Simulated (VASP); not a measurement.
## Aluminum: energy above the lowest point against volume scale, fitted and tested on a withheld row

System: Aluminum, 1 Al in the cell, space group Fm-3m. From the study “A VASP study of Aluminum (PBEsol): structure first, properties next”.

Method: PBEsol; plane waves and PAW (Al) (VASP 6.6.1). Settings shared by all rows: PAW datasets (Al), PAW release PBE 64, 10×10×10 k-mesh, ENCUT 400 eV, ISMEAR 1, SIGMA 0.2 eV. The k-sampling is coarse for a metal, so the Fermi level, pressures and the shape of the cell carry errors. All values are for a static lattice at zero temperature.

Computed values, one withheld:

| volume scale | energy above the lowest point (meV/atom) |
| --- | --- |
| 0.94 | 15.42 |
| 0.96 | 6.47 |
| 0.98 | ? |
| 1 | 0.00 |
| 1.02 | 1.52 |
| 1.04 | 5.68 |
| 1.06 | 12.14 |

Fit the rows given and predict the energy above the lowest point at volume scale = 0.98.

**Law.** Energy against volume follows the Birch–Murnaghan form, which is a polynomial in the Eulerian strain: third order, a cubic in t = (V/1)^(−2/3) − 1. In symbols, E = c0 + c1 t + c2 t² + c3 t³, with energy above the lowest point in meV/atom.

**Fit.** Least squares on 6 rows gives c0 = -0.0029107, c1 = -5.9613, c2 = 8506.69 and c3 = 7853.

```
volume scale          t  computed     fit  computed − fit
        0.94   0.042113     15.42  15.419           0.001
        0.96   0.027588      6.47   6.472          -0.002
           1          0      0.00  -0.003           0.003
        1.02  -0.013115      1.52   1.521          -0.001
        1.04  -0.025808      5.68   5.682          -0.002
        1.06  -0.038101     12.14  12.139           0.001
```

The slope vanishes at t = 3.50e-4, so the minimum lies at V = 1 × (1 + t)^(−3/2) = 0.9995.

**Prediction.** At volume scale = 0.98, t = 0.01356, so the law predicts 1.500 meV/atom. The computed value is 1.52 meV/atom, 0.020 above the prediction. The row lies between fitted rows, so this is an interpolation. The miss is 11 times the rms residual of the fit, 0.002.

Wall times in the study that this comes from, which may hold more runs than are used here (VASP, SCF, PBEsol, Al, 1 atom, k-mesh 10×10×10, cutoff 400 eV): 6 runs, 2.4 to 3.2 s each, on 2 MPI ranks of Intel Xeon Platinum 8259CL at 2.50GHz (Skylake/Cascade Lake), shared host.

[Lines on the potential files, build, host, timing and source positions are cut from VASP's logs without a mark.]

[Logs are printed without paths, hosts, clocks, repeated set-up lines and the standing remarks that a program may print on its own settings, such as how far it seeks lower states.]

[Hosts, paths, dates, database ids (printed as entryN), source tags and the programs' standing remarks are cut or masked in the printed files.]

[A measured line is paired with the nearest computed mode of its activity, which favours agreement.]

[In band tables of VASP the shares of atoms and orbitals are scaled to a sum of 1 inside the atoms' spheres.]
